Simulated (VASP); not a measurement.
# LaCuSeO (P4/nmm) in VASP: single point with r2SCAN

Aim: the single point of LaCuSeO with r2SCAN.

All numbers are computed with VASP 6.6.1; they aren't measurements. Logs are shortened: lines on timing, memory, paths and dates and some standing lists are left out, and cuts for length are marked.

**1. The cell of the first run**

Symmetry: P4/nmm, No. 129, tetragonal system. Conventional cell: a = 3.913 Å, b = 3.913 Å, c = 8.002 Å, α = 90.00°, β = 90.00°, γ = 90.00°. Within 3.2 Å of Cu (site symmetry -4m2) lie 4 Se at 2.40 Å and 4 Cu at 2.77 Å. La (site symmetry 4mm) has 4 O at 2.31 Å within 3.0 Å. Se (site symmetry 4mm) has 4 Cu at 2.40 Å and 4 La at 3.10 Å within 3.2 Å. O (site symmetry -4m2) has 4 La at 2.31 Å and 4 O at 2.77 Å within 3.0 Å.

**2. Single point, r2SCAN, collinear spin, zero start**

Contents of POSCAR:

```
LaCuSeO
1.0
    3.9129131814      0.0000000000      0.0000000000
    0.0000000000      3.9129131814      0.0000000000
    0.0000000000      0.0000000000      8.0022370952
Cu La Se O
2 2 2 2
Direct
    0.2500000000      0.7500000000      0.5000000000
    0.7500000000      0.2500000000      0.5000000000
    0.2500000000      0.2500000000      0.1527030142
    0.7500000000      0.7500000000      0.8472969858
    0.2500000000      0.2500000000      0.6738788859
    0.7500000000      0.7500000000      0.3261211141
    0.2500000000      0.7500000000      0.0000000000
    0.7500000000      0.2500000000      0.0000000000
```

Contents of INCAR.step1:

```
SYSTEM = LaCuSeO
PREC = Accurate
ENCUT = 520
ISMEAR = -1
SIGMA = 0.1
LREAL = .FALSE.
LASPH = .TRUE.
NELM = 150
ISPIN = 2
MAGMOM = 0 0 0 0 0 0 0 0
LMAXMIX = 6
NBANDS = 48
GGA = PE
ALGO = Normal
EDIFF = 1E-4
LWAVE = .TRUE.
LCHARG = .FALSE.
```

Contents of INCAR.step2:

```
SYSTEM = LaCuSeO
PREC = Accurate
ENCUT = 520
EDIFF = 1E-7
ISMEAR = -1
SIGMA = 0.1
LREAL = .FALSE.
LASPH = .TRUE.
NELM = 150
ALGO = Normal
ISIF = 2
LWAVE = .FALSE.
LCHARG = .FALSE.
ISPIN = 2
MAGMOM = 0 0 0 0 0 0 0 0
LORBIT = 11
LMAXMIX = 6
METAGGA = R2SCAN
LMIXTAU = .TRUE.
NBANDS = 48
ISTART = 1
```

Contents of KPOINTS:

```
regular mesh
0
G
  6 6 3
  0 0 0
```

Potentials or basis: VASP PAW PBE potentials, release 64 (Cu, La, Se, O).

Command:

```
$ cat potpaw_PBE.64/Cu/POTCAR potpaw_PBE.64/La/POTCAR potpaw_PBE.64/Se/POTCAR potpaw_PBE.64/O/POTCAR > POTCAR
$ cp INCAR.step1 INCAR
$ mpirun -np 1 vasp_std > vasp.out
$ cp INCAR.step2 INCAR
$ mpirun -np 1 vasp_std > vasp.out
```

OUTCAR:

```text
SYSTEM = LaCuSeO
   PREC = Accurate
   ENCUT = 520
   EDIFF = 1E-7
   ISMEAR = -1
   LREAL = .FALSE.
   LASPH = .TRUE.
   NELM = 150
   ISIF = 2
   ISPIN = 2
   LORBIT = 11
   METAGGA = R2SCAN
   ISTART = 1

 ion  position               nearest neighbor table
   1  0.250  0.750  0.500-   5 2.40   6 2.40   5 2.40   6 2.40   2 2.77   2 2.77   2 2.77   2 2.77

   2  0.750  0.250  0.500-   5 2.40   6 2.40   6 2.40   5 2.40   1 2.77   1 2.77   1 2.77   1 2.77

   3  0.250  0.250  0.153-   7 2.31   8 2.31   7 2.31   8 2.31   6 3.10   6 3.10   6 3.10   6 3.10

   4  0.750  0.750  0.847-   7 2.31   8 2.31   8 2.31   7 2.31   5 3.10   5 3.10   5 3.10   5 3.10

   5  0.250  0.250  0.674-   1 2.40   2 2.40   1 2.40   2 2.40   4 3.10   4 3.10   4 3.10   4 3.10

   6  0.750  0.750  0.326-   1 2.40   2 2.40   2 2.40   1 2.40   3 3.10   3 3.10   3 3.10   3 3.10

   7  0.250  0.750  0.000-   3 2.31   4 2.31   3 2.31   4 2.31
   8  0.750  0.250  0.000-   3 2.31   4 2.31   4 2.31   3 2.31

  LATTYP: Found a simple tetragonal cell.
 ALAT       =     3.9129131814
 C/A-ratio  =     2.0450842439

  Lattice vectors:

 A1 = (   3.9129131814,   0.0000000000,   0.0000000000)
 A2 = (   0.0000000000,   3.9129131814,   0.0000000000)
 A3 = (   0.0000000000,   0.0000000000,   8.0022370952)

Analysis of symmetry for initial positions (statically):
=====================================================================
 Subroutine PRICEL returns:
 Original cell was already a primitive cell.

 Routine SETGRP: Setting up the symmetry group for a
 simple tetragonal supercell.

 Subroutine GETGRP returns: Found 16 space group operations
 (whereof  4 operations were pure point group operations)
 out of a pool of 16 trial point group operations.

The static configuration has the point symmetry C_2h.
 The point group associated with its full space group is D_4h.

Analysis of symmetry for dynamics (positions and initial velocities):
=====================================================================
 Subroutine PRICEL returns:
 Original cell was already a primitive cell.

 Routine SETGRP: Setting up the symmetry group for a
 simple tetragonal supercell.

 Subroutine GETGRP returns: Found 16 space group operations
 (whereof  4 operations were pure point group operations)
 out of a pool of 16 trial point group operations.
[... 168 lines left out ...]
  ext. energy  EPLUGINS =         0.00000000
  ---------------------------------------------------
  free energy    TOTEN  =      -138.49208882 eV

  energy without entropy =     -138.49203813  energy(sigma->0) =     -138.49206348

 E-fermi :   9.5560     XC(G=0): -12.1257

 val. band max:        8.7798534961   @ k =   0.0000   0.0000   0.0000
 cond. band min:      10.2908189715   @ k =   0.0000   0.0000   0.0000
 fundamental gap:      1.5109654754
 Fermi energy:         9.5559786176

 spin component 1

 k-point     1 :       0.0000    0.0000    0.0000
  band No.  band energies     occupation
      1     -23.7729      1.00000
      2     -23.4372      1.00000
      3     -11.5364      1.00000
      4     -10.1824      1.00000
      5      -7.2951      1.00000
      6      -7.2951      1.00000
[... 969 lines left out ...]
     45      13.4574      0.00000
     46      13.4574      0.00000
 Fermi energy:         9.5559786176

 spin component 2

 k-point     1 :       0.0000    0.0000    0.0000
  band No.  band energies     occupation
      1     -23.7729      1.00000
      2     -23.4372      1.00000
      3     -11.5364      1.00000
      4     -10.1824      1.00000
      5      -7.2951      1.00000
      6      -7.2951      1.00000
[... 969 lines left out ...]
     45      13.4574      0.00000
     46      13.4574      0.00000
 [bands above 46 left out]

------------------------ aborting loop because EDIFF is reached ----------------------------------------

  FORCE on cell =-STRESS in cart. coord.  units (eV):
  Direction    XX          YY          ZZ          XY          YZ          ZX
  --------------------------------------------------------------------------------------
  -------------------------------------------------------------------------------------
  Total       15.1224181     15.1224181     15.1407390     -0.0000000     -0.0000000      0.0000000
  in kB      197.7515901    197.7515901    197.9911672     -0.0000000     -0.0000000      0.0000000
  external PRESSURE =     197.8314491 kB  Pullay stress =       0.0000000 kB

 VOLUME and BASIS-vectors are now :
 -----------------------------------------------------------------------------
  energy-cutoff  :      520.00
  volume of cell :      122.52
      direct lattice vectors                 reciprocal lattice vectors
     3.912913181  0.000000000  0.000000000     0.255564065  0.000000000  0.000000000
     0.000000000  3.912913181  0.000000000     0.000000000  0.255564065  0.000000000
     0.000000000  0.000000000  8.002237095     0.000000000  0.000000000  0.124965055

 POSITION                                       TOTAL-FORCE (eV/Angst)
 -----------------------------------------------------------------------------------
      0.97823      2.93468      4.00112        -0.000000      0.000000      0.000000
      2.93468      0.97823      4.00112        -0.000000     -0.000000      0.000000
      0.97823      0.97823      1.22197        -0.000000     -0.000000     -0.057507
      2.93468      2.93468      6.78027         0.000000      0.000000      0.057507
      0.97823      0.97823      5.39254         0.000000      0.000000      0.036030
      2.93468      2.93468      2.60970         0.000000      0.000000     -0.036030
      0.97823      2.93468      0.00000         0.000000      0.000000      0.000000
      2.93468      0.97823      0.00000         0.000000      0.000000      0.000000
 -----------------------------------------------------------------------------------
    total drift:                                0.000000     -0.000000     -0.000000

  FREE ENERGIE OF THE ION-ELECTRON SYSTEM (eV)
  ---------------------------------------------------
  free  energy   TOTEN  =      -138.4920888229 eV

  energy  without entropy=     -138.4920381282  energy(sigma->0) =     -138.49206348

 total charge

# of ion       s       p       d       f       tot
--------------------------------------------------
    1        0.387   0.437   9.307   0.000  10.131
    2        0.387   0.437   9.307   0.000  10.131
    3        2.005   5.714   0.748   0.283   8.750
    4        2.005   5.714   0.748   0.283   8.750
    5        1.430   2.549   0.069   0.000   4.049
    6        1.430   2.549   0.069   0.000   4.049
    7        1.581   3.539   0.000   0.000   5.119
    8        1.581   3.539   0.000   0.000   5.119
--------------------------------------------------
tot         10.806  24.476  20.248   0.567  56.098

 magnetization (x)

# of ion       s       p       d       f       tot
--------------------------------------------------
    1        0.000   0.000  -0.000   0.000   0.000
    2        0.000   0.000  -0.000   0.000   0.000
    3       -0.000   0.000   0.000  -0.000  -0.000
    4       -0.000   0.000   0.000  -0.000  -0.000
    5        0.000  -0.000  -0.000   0.000  -0.000
    6        0.000  -0.000  -0.000   0.000  -0.000
    7       -0.000  -0.000   0.000   0.000  -0.000
    8       -0.000  -0.000   0.000   0.000  -0.000
--------------------------------------------------
tot         -0.000   0.000   0.000  -0.000  -0.000
```

OSZICAR.step1:

```text
N       E                     dE             d eps       ncg     rms          rms(c)
DAV:   1     0.769876629806E+03    0.76988E+03   -0.25618E+04  4064   0.222E+03
[... 14 lines left out ...]
DAV:  16    -0.490576899684E+02    0.18918E-01   -0.39444E-02  6920   0.132E+00    0.120E+00
DAV:  17    -0.490465784794E+02    0.11111E-01   -0.29083E-02  7080   0.202E+00    0.788E-01
DAV:  18    -0.490464386715E+02    0.13981E-03   -0.59507E-03  6608   0.480E-01    0.673E-01
DAV:  19    -0.490460065969E+02    0.43207E-03   -0.30503E-04  4504   0.270E-01    0.630E-01
DAV:  20    -0.490433933141E+02    0.26133E-02   -0.53953E-03  7064   0.145E+00    0.335E-01
DAV:  21    -0.490430306166E+02    0.36270E-03   -0.44017E-03  7552   0.505E-01    0.204E-01
DAV:  22    -0.490431083411E+02   -0.77724E-04   -0.19692E-04  3856   0.101E-01
   1 F= -.49043108E+02 E0= -.49043000E+02  d E =-.217669E-03  mag=     0.0003
```

It took 33 min on 1 thread of Oxide Virtual Turin-like, shared host; peak memory 0.39 GiB.

What came out:

```
Free energy                                           : -138.4921 eV
Pressure                                              : 19.8 GPa
Largest force                                         : 0.058 eV/Å
Band gap on the k mesh                                : 1.51 eV, direct
Net moment                                            : 0.00 μB per cell
Valence electrons inside the program's atomic spheres : Cu 10.13; La 8.75; Se 4.05; O 5.12
```

Forces on the atoms (eV/Å):
```
Cu   0.000  0.000  0.000
Cu   0.000  0.000  0.000
La   0.000  0.000 -0.058
La   0.000  0.000  0.058
Se   0.000  0.000  0.036
Se   0.000  0.000 -0.036
O    0.000  0.000  0.000
O    0.000  0.000  0.000
```

Caveat: the PAW data sets were made with another functional, which shifts forces and pressure a little; spin-orbit coupling is left out, which moves the levels of the heavy elements.
